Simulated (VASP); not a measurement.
# A VASP study of NbP (PBEsol): structure first, properties next, part 4 of 4

Wanted: the relaxed cell of NbP and its properties. The start is a computed cell from the Materials Project.

VASP 6.6.1; PBEsol; plane waves and PAW (Nb_sv, P).

So far, gap on the k-mesh (eV): step 7 (volume scan with PBEsol, volume scale 0.94) 0.0258; step 8 (volume scale 0.96) 0.0235.

## (11) Volume scan with PBEsol, volume scale 1.02

The input, INCAR:

```
SYSTEM = NbP
PREC = Accurate
ENCUT = 400
EDIFF = 1E-06
NELM = 100
ISMEAR = 0
SIGMA = 0.05
LREAL = .FALSE.
ALGO = Normal
GGA = PS
NBANDS = 24
LORBIT = 11
LWAVE = .FALSE.
LCHARG = .FALSE.
KPAR = 4
ISIF = 2
```

The input, POSCAR:

```
NbP
1.0
   -1.6700350937      1.6700350937      5.6795094242
    1.6700350937     -1.6700350937      5.6795094242
    1.6700350937      1.6700350937     -5.6795094242
Nb P
2 2
Direct
    0.7501942229      0.7501942229      0.0000000000
    0.5001942229      0.0001942229      0.5000000000
    0.3324343471      0.3324343471      0.0000000000
    0.0824343571      0.5824343571      0.5000000000
```

The input, KPOINTS:

```
Automatic mesh
0
Gamma
9 9 9
0 0 0
```

Potentials, in the order of the species: Nb_sv and P (PBE family, release 64).

Command:

```bash
$ mpirun -np 4 vasp_std
```

What it wrote:

```text
[... set-up lines as in an earlier step ...]
 entering main loop
       N       E                     dE             d eps       ncg     rms          rms(c)
DAV:   1     0.286637932870E+03    0.28664E+03   -0.17105E+04  3616   0.123E+03
DAV:   2    -0.153962189159E+02   -0.30203E+03   -0.29551E+03  4408   0.459E+02
DAV:   3    -0.389545211083E+02   -0.23558E+02   -0.23204E+02  6728   0.935E+01
DAV:   4    -0.401553741395E+02   -0.12009E+01   -0.11977E+01  5232   0.187E+01
[...]
DAV:  11    -0.378152904498E+02    0.28860E-04   -0.12966E-04  5168   0.829E-02    0.223E-02
DAV:  12    -0.378152885572E+02    0.18926E-05   -0.86146E-06  5104   0.285E-02    0.450E-03
DAV:  13    -0.378152882503E+02    0.30694E-06   -0.34115E-07  3568   0.486E-03
   1 F= -.37815288E+02 E0= -.37814750E+02  d E =-.107747E-02
```

The job ended after 26 s (4 MPI ranks of AMD EPYC 9R45, shared host; peak memory 0.98 GiB; 99 s of CPU time).

Parts of OUTCAR (step 11):

```text
  Total       -1.6445799     -1.6445799     -1.4151523      0.0000000      0.0000000      0.0000000
  in kB      -41.5856544    -41.5856544    -35.7842351      0.0000000      0.0000000      0.0000000
  external PRESSURE =     -39.6518480 kB  Pullay stress =       0.0000000 kB

 POSITION                                       TOTAL-FORCE (eV/Angst)
 -----------------------------------------------------------------------------------
      0.00000      0.00000      8.52147         0.000000     -0.000000     -0.015158
      0.00000      1.67004      0.00221        -0.000000      0.000000     -0.015158
      0.00000      0.00000      3.77613        -0.000000     -0.000000      0.015158
      1.67004     -0.00000      0.93637         0.000000      0.000000      0.015158
 -----------------------------------------------------------------------------------
    total drift:                               -0.000000     -0.000000     -0.000030

  FREE ENERGIE OF THE ION-ELECTRON SYSTEM (eV)
  ---------------------------------------------------
  free  energy   TOTEN  =       -37.8152882503 eV

  energy  without entropy=      -37.8142107792  energy(sigma->0) =      -37.81474951

[... 1 part as in an earlier step ...]

[... 2 further parts left out ...]
[key lines of the parts left out:]
E-fermi :  10.7130
```

The pressure falls from -0.05 to -3.97 GPa.

The run ends at a pressure of -3.97 GPa, with forces up to 0.015 eV/Å.

## (12) Volume scan with PBEsol, volume scale 1.04

INCAR is that of step 11.

The input, POSCAR:

```
NbP
1.0
   -1.6808797813      1.6808797813      5.7163903889
    1.6808797813     -1.6808797813      5.7163903889
    1.6808797813      1.6808797813     -5.7163903889
Nb P
2 2
Direct
    0.7501942229      0.7501942229      0.0000000000
    0.5001942229      0.0001942229      0.5000000000
    0.3324343471      0.3324343471      0.0000000000
    0.0824343571      0.5824343571      0.5000000000
```

KPOINTS is that of step 11.

Command:

```bash
$ mpirun -np 4 vasp_std
```

What it wrote:

```text
[... set-up lines as in an earlier step ...]
 entering main loop
       N       E                     dE             d eps       ncg     rms          rms(c)
DAV:   1     0.284732303571E+03    0.28473E+03   -0.17047E+04  3608   0.123E+03
DAV:   2    -0.149665357176E+02   -0.29970E+03   -0.29360E+03  4312   0.457E+02
DAV:   3    -0.390031541719E+02   -0.24037E+02   -0.23782E+02  6776   0.938E+01
DAV:   4    -0.401721342711E+02   -0.11690E+01   -0.11652E+01  5104   0.185E+01
[...]
DAV:  11    -0.377741289446E+02    0.27532E-04   -0.12203E-04  5064   0.856E-02    0.226E-02
DAV:  12    -0.377741269818E+02    0.19628E-05   -0.91933E-06  5200   0.289E-02    0.391E-03
DAV:  13    -0.377741267175E+02    0.26432E-06   -0.33337E-07  3568   0.503E-03
   1 F= -.37774127E+02 E0= -.37773572E+02  d E =-.110890E-02
```

Run time: 26 s. Hardware: 4 MPI ranks; peak memory 1 GiB.

Parts of OUTCAR (step 12):

```text
  Total       -3.1683932     -3.1683932     -2.7147355      0.0000000      0.0000000      0.0000000
  in kB      -78.5768256    -78.5768256    -67.3260179      0.0000000      0.0000000      0.0000000
  external PRESSURE =     -74.8265564 kB  Pullay stress =       0.0000000 kB

 POSITION                                       TOTAL-FORCE (eV/Angst)
 -----------------------------------------------------------------------------------
      0.00000      0.00000      8.57681        -0.000000     -0.000000     -0.024241
      0.00000      1.68088      0.00222         0.000000      0.000000     -0.024241
      0.00000      0.00000      3.80065        -0.000000     -0.000000      0.024241
      1.68088     -0.00000      0.94245        -0.000000     -0.000000      0.024241
 -----------------------------------------------------------------------------------
    total drift:                               -0.000001     -0.000001      0.000154

  FREE ENERGIE OF THE ION-ELECTRON SYSTEM (eV)
  ---------------------------------------------------
  free  energy   TOTEN  =       -37.7741267175 eV

  energy  without entropy=      -37.7730178195  energy(sigma->0) =      -37.77357227

[... 1 part as in an earlier step ...]

[... 2 further parts left out ...]
[key lines of the parts left out:]
E-fermi :  10.4551
```

The pressure falls from -3.97 to -7.48 GPa.

The run ends at a pressure of -7.48 GPa, with forces up to 0.024 eV/Å.

## (13) Volume scan with PBEsol, volume scale 1.06

A prediction first. A parabola through the 6 pressures of evenly scaled cells so far, P = -0.06 -206.9 t +456 t² GPa with t = ln(V/V₁) and V₁ the volume at scale 1, gives -10.57 GPa at t = +0.0583.

INCAR is that of step 12.

The input, POSCAR:

```
NbP
1.0
   -1.6915863106      1.6915863106      5.7528015005
    1.6915863106     -1.6915863106      5.7528015005
    1.6915863106      1.6915863106     -5.7528015005
Nb P
2 2
Direct
    0.7501942229      0.7501942229      0.0000000000
    0.5001942229      0.0001942229      0.5000000000
    0.3324343471      0.3324343471      0.0000000000
    0.0824343571      0.5824343571      0.5000000000
```

KPOINTS is that of step 12.

Command:

```bash
$ mpirun -np 4 vasp_std
```

What it wrote:

```text
[... set-up lines as in an earlier step ...]
 entering main loop
       N       E                     dE             d eps       ncg     rms          rms(c)
DAV:   1     0.285802536375E+03    0.28580E+03   -0.17029E+04  3624   0.123E+03
DAV:   2    -0.154504891560E+02   -0.30125E+03   -0.29465E+03  4416   0.455E+02
DAV:   3    -0.391089597219E+02   -0.23658E+02   -0.23372E+02  6808   0.931E+01
DAV:   4    -0.401695797129E+02   -0.10606E+01   -0.10581E+01  5096   0.178E+01
[...]
DAV:  11    -0.377068200173E+02    0.24985E-04   -0.12112E-04  5144   0.885E-02    0.224E-02
DAV:  12    -0.377068180675E+02    0.19499E-05   -0.94312E-06  5288   0.288E-02    0.372E-03
DAV:  13    -0.377068178067E+02    0.26079E-06   -0.33892E-07  3552   0.509E-03
   1 F= -.37706818E+02 E0= -.37706258E+02  d E =-.112037E-02
```

It took 31 s on 4 MPI ranks; peak memory 1 GiB.

OUTCAR, selected parts (step 13):

```text
  Total       -4.5965253     -4.5965253     -3.9296434      0.0000000      0.0000000      0.0000000
  in kB     -111.8439593   -111.8439593    -95.6171990      0.0000000      0.0000000      0.0000000
  external PRESSURE =    -106.4350392 kB  Pullay stress =       0.0000000 kB

 POSITION                                       TOTAL-FORCE (eV/Angst)
 -----------------------------------------------------------------------------------
      0.00000      0.00000      8.63144         0.000000     -0.000000     -0.032291
      0.00000      1.69159      0.00223        -0.000000      0.000000     -0.032291
      0.00000      0.00000      3.82486        -0.000000      0.000000      0.032291
      1.69159      0.00000      0.94846         0.000000     -0.000000      0.032291
 -----------------------------------------------------------------------------------
    total drift:                               -0.000000     -0.000000     -0.000221

  FREE ENERGIE OF THE ION-ELECTRON SYSTEM (eV)
  ---------------------------------------------------
  free  energy   TOTEN  =       -37.7068178067 eV

  energy  without entropy=      -37.7056974331  energy(sigma->0) =      -37.70625762

[... 1 part as in an earlier step ...]

[... 2 further parts left out ...]
[key lines of the parts left out:]
E-fermi :  10.2046
```

The pressure falls from -7.48 to -10.64 GPa. The parabola predicted -10.57 GPa, +0.08 GPa off.

## (14) The series together

Times are for 4 MPI ranks of AMD EPYC 9R45, shared host. The runs compared:

| no. | volume scale | energy above the lowest point (meV/atom) | pressure (GPa) | time | memory (GiB) |
| --- | --- | --- | --- | --- | --- |
| 1 | 0.94 | 42.75 | 14.50 | 26 s | 0.97 |
| 2 | 0.96 | 18.89 | 9.132 | 26 s | 0.97 |
| 3 | 0.98 | 4.97 | 4.300 | 26 s | 0.97 |
| 4 | 1 | 0 | -0.05328 | 26 s | 0.98 |
| 5 | 1.02 | 3.05 | -3.965 | 26 s | 0.98 |
| 6 | 1.04 | 13.35 | -7.483 | 26 s | 1 |
| 7 | 1.06 | 30.17 | -10.64 | 31 s | 1.0 |

## (15) Fit for PBEsol

This step: Birch-Murnaghan fit, PBEsol; plane waves and PAW (VASP 6.6.1).

Derived from the runs above.

Numbers from this step:

```
pressure derivative of the bulk modulus : 4.261
r.m.s. error of the fit                 : 3.50e-6 eV/atom
minimum inside the sampled range        : yes
bulk modulus                            : 205.4 GPa
equilibrium volume of the fit           : 15.56 Å³/atom
```

Table of energy above the fitted minimum by volume:

| volume (Å³/atom) | energy above the fitted minimum (eV/atom) |
| --- | --- |
| 14.598 | 0.0428 |
| 14.909 | 0.0189 |
| 15.219 | 0.00502 |
| 15.530 | 4.9e-5 |
| 15.840 | 0.00310 |
| 16.151 | 0.0134 |
| 16.461 | 0.0302 |

The fitted volume lies +0.21 % from the relaxed one. At a finite cutoff and mesh the minimum of the energy and the zero of the stress don't quite coincide, and the relaxation stops at a threshold. The atoms bear forces along the scan, since they were held; freeing them would lower the modulus.

## (16) Electric field gradients (PBEsol)

This step: PBEsol; plane waves and PAW (Nb_sv, P) (VASP 6.6.1).

Field gradients probe how far the charge around each nucleus departs from cubic symmetry; LASPH keeps the non-spherical terms inside the spheres.

Changes to INCAR since step 13:

```diff
@@ -3,3 +3,3 @@
 ENCUT = 400
-EDIFF = 1E-06
+EDIFF = 1E-07
 NELM = 100
@@ -15,2 +15,3 @@
 KPAR = 4
-ISIF = 2
+LEFG = .TRUE.
+LASPH = .TRUE.
```

The input, POSCAR:

```
NbP
1.0
   -1.6590477026      1.6590477026      5.6421431488
    1.6590477026     -1.6590477026      5.6421431488
    1.6590477026      1.6590477026     -5.6421431488
Nb P
2 2
Direct
    0.7501942229      0.7501942229      0.0000000000
    0.5001942229      0.0001942229      0.5000000000
    0.3324343471      0.3324343471      0.0000000000
    0.0824343571      0.5824343571      0.5000000000
```

KPOINTS is that of step 13.

Command:

```bash
$ mpirun -np 4 vasp_std
```

What it wrote:

```text
[... set-up lines as in an earlier step ...]
 entering main loop
       N       E                     dE             d eps       ncg     rms          rms(c)
[... 1 cycle as in an earlier step ...]
DAV:   2    -0.147335169717E+02   -0.30291E+03   -0.29623E+03  4312   0.460E+02
DAV:   3    -0.390083021536E+02   -0.24275E+02   -0.24004E+02  6824   0.951E+01
DAV:   4    -0.400856295787E+02   -0.10773E+01   -0.10742E+01  5104   0.179E+01
DAV:   5    -0.401435698758E+02   -0.57940E-01   -0.57926E-01  6248   0.434E+00    0.139E+01
DAV:   6    -0.378463135779E+02    0.22973E+01   -0.99658E+00  5400   0.203E+01    0.504E+00
DAV:   7    -0.378386515252E+02    0.76621E-02   -0.62349E-01  5984   0.412E+00    0.302E+00
DAV:   8    -0.378272936786E+02    0.11358E-01   -0.62103E-02  5024   0.164E+00    0.430E-01
DAV:   9    -0.378274274989E+02   -0.13382E-03   -0.90972E-03  6392   0.569E-01    0.296E-01
DAV:  10    -0.378275837888E+02   -0.15629E-03   -0.14605E-03  4680   0.378E-01    0.596E-02
DAV:  11    -0.378275548427E+02    0.28946E-04   -0.12488E-04  5160   0.810E-02    0.216E-02
DAV:  12    -0.378275530703E+02    0.17724E-05   -0.84526E-06  5272   0.282E-02    0.452E-03
DAV:  13    -0.378275527993E+02    0.27098E-06   -0.45296E-07  4376   0.489E-03    0.264E-03
DAV:  14    -0.378275526298E+02    0.16954E-06   -0.10029E-07  3496   0.362E-03    0.352E-04
DAV:  15    -0.378275526067E+02    0.23063E-07   -0.28669E-08  3560   0.168E-03
ion   1
     0.0000000     0.0000000    -0.0000000    -0.6115359     0.0000000    -0.7756000
     0.0000526     0.0000000    -0.0000000    -0.6115359     0.0000000    -0.7756000
     0.0000725     0.0000000    -0.0000000    -0.6115359     0.0000000    -0.7756000
     0.0000998     0.0000000    -0.0000000    -0.6115359     0.0000000    -0.7755999
     0.0001375     0.0000000    -0.0000000    -0.6115358     0.0000000    -0.7755999

     0.0000000     0.0000000    -0.0000000    -7.2770190     0.0000000    12.2726262
     0.0000526     0.0000000    -0.0000000    -7.2754227     0.0000000    12.2724758
     0.0000725     0.0000000    -0.0000000    -7.2745204     0.0000000    12.2724254
     0.0000998     0.0000000    -0.0000000    -7.2730525     0.0000000    12.2723640
     0.0001375     0.0000000    -0.0000000    -7.2706743     0.0000000    12.2722983

ion   2
     0.0000000     0.0000000     0.0000000    -0.6115359     0.0000000     0.7756000
     0.0000526     0.0000000     0.0000000    -0.6115359     0.0000000     0.7756000
     0.0000725     0.0000000     0.0000000    -0.6115359     0.0000000     0.7756000
     0.0000998     0.0000000     0.0000000    -0.6115359     0.0000000     0.7755999
     0.0001375     0.0000000     0.0000000    -0.6115358     0.0000000     0.7755999

     0.0000000     0.0000000     0.0000000    -7.2770190     0.0000000   -12.2726262
     0.0000526     0.0000000     0.0000000    -7.2754227     0.0000000   -12.2724758
     0.0000725     0.0000000     0.0000000    -7.2745204     0.0000000   -12.2724254
     0.0000998     0.0000000     0.0000000    -7.2730525     0.0000000   -12.2723640
     0.0001375     0.0000000     0.0000000    -7.2706743     0.0000000   -12.2722983

ion   3
     0.0000000     0.0000000    -0.0000000    -0.9695887    -0.0000000     0.7299848
     0.0000365     0.0000000    -0.0000000    -0.9695887    -0.0000000     0.7299848
     0.0000503     0.0000000    -0.0000000    -0.9695887    -0.0000000     0.7299848
     0.0000692     0.0000000    -0.0000000    -0.9695887    -0.0000000     0.7299848
     0.0000953     0.0000000    -0.0000000    -0.9695887    -0.0000000     0.7299848

     0.0000000     0.0000000    -0.0000000   -11.2524858    -0.0000000     3.7776882
     0.0000365     0.0000000    -0.0000000   -11.2524611    -0.0000000     3.7776812
     0.0000503     0.0000000    -0.0000000   -11.2524459    -0.0000000     3.7776769
     0.0000692     0.0000000    -0.0000000   -11.2524206    -0.0000000     3.7776698
     0.0000953     0.0000000    -0.0000000   -11.2523789    -0.0000000     3.7776580

ion   4
     0.0000000     0.0000000    -0.0000000    -0.9695887    -0.0000000    -0.7299848
     0.0000365     0.0000000    -0.0000000    -0.9695887    -0.0000000    -0.7299848
     0.0000503     0.0000000    -0.0000000    -0.9695887    -0.0000000    -0.7299848
     0.0000692     0.0000000    -0.0000000    -0.9695887    -0.0000000    -0.7299848
     0.0000953     0.0000000    -0.0000000    -0.9695887    -0.0000000    -0.7299848

     0.0000000     0.0000000    -0.0000000   -11.2524858    -0.0000000    -3.7776882
     0.0000365     0.0000000    -0.0000000   -11.2524611    -0.0000000    -3.7776812
     0.0000503     0.0000000    -0.0000000   -11.2524459    -0.0000000    -3.7776769
     0.0000692     0.0000000    -0.0000000   -11.2524206    -0.0000000    -3.7776698
     0.0000953     0.0000000    -0.0000000   -11.2523789    -0.0000000    -3.7776580

   1 F= -.37827553E+02 E0= -.37827036E+02  d E =-.103372E-02
```

Elapsed: 30 s, on 4 MPI ranks; peak memory 0.98 GiB; 1.9 min of CPU time.

From OUTCAR (step 16):

```text
   NELECT =      36.0000    total number of electrons

 E-fermi :  10.9783

 k-point     1 :       0.0000    0.0000    0.0000
  band No.  band energies     occupation
    ...
     14       8.6642      2.00000
     15       8.7032      2.00000
     16       9.1785      2.00000
     17       9.5774      2.00000
     18       9.5774      2.00000
     19      11.7712      0.00000
     20      12.6095      0.00000
     21      13.7495      0.00000
     22      14.2182      0.00000
     23      14.2182      0.00000
    ...

  Total       -0.0150265     -0.0150265     -0.0222206      0.0000000      0.0000000      0.0000000
  in kB       -0.3875672     -0.3875672     -0.5731187      0.0000000      0.0000000      0.0000000
  external PRESSURE =      -0.4494177 kB  Pullay stress =       0.0000000 kB

 POSITION                                       TOTAL-FORCE (eV/Angst)
 -----------------------------------------------------------------------------------
      0.00000      0.00000      8.46541         0.000000     -0.000000     -0.004788
      0.00000      1.65905      0.00219        -0.000000      0.000000     -0.004788
      0.00000      0.00000      3.75128        -0.000000      0.000000      0.004788
      1.65905     -0.00000      0.93021         0.000000     -0.000000      0.004788
 -----------------------------------------------------------------------------------
    total drift:                                0.000000      0.000000     -0.000136

  FREE ENERGIE OF THE ION-ELECTRON SYSTEM (eV)
  ---------------------------------------------------
  free  energy   TOTEN  =       -37.8275526067 eV

  energy  without entropy=      -37.8265188911  energy(sigma->0) =      -37.82703575

 Electric field gradients after diagonalization (V/A^2)
 (convention: |V_zz| > |V_xx| > |V_yy|)
----------------------------------------------------------------------
 ion       V_xx      V_yy      V_zz     asymmetry (V_yy - V_xx)/ V_zz
----------------------------------------------------------------------
   1       9.544     8.972   -18.516       0.031
   2       9.544     8.972   -18.516       0.031
   3     -10.913    -3.142    14.054       0.553
   4     -10.913    -3.142    14.054       0.553
----------------------------------------------------------------------

[... 10 parts as in an earlier step ...]

[... 7 further parts left out ...]
```

This step gave:

```yaml
scf_cycles: 15
free_energy_toten: -37.83 eV
energy_at_zero_smearing: -37.83 eV
fermi_energy: 10.98 eV
pressure: -0.04494 GPa
```

Electric field gradients, by row:

| atom | Vxx (V/Å²) | Vyy (V/Å²) | Vzz (V/Å²) | asymmetry |
| --- | --- | --- | --- | --- |
| Nb1 | 9.544 | 8.972 | -18.52 | 0.031 |
| Nb2 | 9.544 | 8.972 | -18.52 | 0.031 |
| P3 | -10.91 | -3.142 | 14.05 | 0.553 |
| P4 | -10.91 | -3.142 | 14.05 | 0.553 |

The largest gradient, -18.52 V/Å², sits on Nb1 and like sites; times the quadrupole moment of a nucleus that has one, it gives the coupling that NMR and NQR see.

## (17) Summary of results

```json
{"relaxed volume": "15.53 Å³/atom", "relaxed conventional cell a, b, c": "3.318, 3.318, 11.284 Å", "space group after relaxing, within 0.02 Å": "I4_1md (No. 109)", "band gap": "none; bands overlap by 0.08 eV", "DOS at the Fermi level": "0.0518 states/eV/cell", "bulk modulus from the fit": "205 GPa", "volume from the fit": "15.6 Å³/atom", "largest field gradient Vzz": "-18.52 V/Å² on Nb1"}
```

What this shows: With PBEsol, NbP relaxes to 15.53 Å³/atom in space group I4_1md (held by the symmetry of the run), has bands that overlap by only 0.08 eV (a semimetal, or a small gap that this level closes) and has a bulk modulus of 205 GPa at fixed shape and positions, an upper bound. Bands along the symmetry lines (PBEsol): Of the bands kept, 2 cross the Fermi level on this path. Semilocal functionals usually underestimate gaps. Spin-orbit coupling is left out; it would split some degenerate bands. No search among competing phases was made, and a listed structure need not be the one stable at ambient conditions. All values are for a static lattice at zero temperature.

[Lines on the potential files, build, host, timing and source positions are cut from VASP's logs without a mark.]

[Logs are printed without paths, hosts, clocks, repeated set-up lines and the standing remarks that a program may print on its own settings, such as how far it seeks lower states.]

[Hosts, paths, dates, database ids (printed as entryN), source tags and the programs' standing remarks are cut or masked in the printed files.]

[A measured line is paired with the nearest computed mode of its activity, which favours agreement.]

[In band tables of VASP the shares of atoms and orbitals are scaled to a sum of 1 inside the atoms' spheres.]
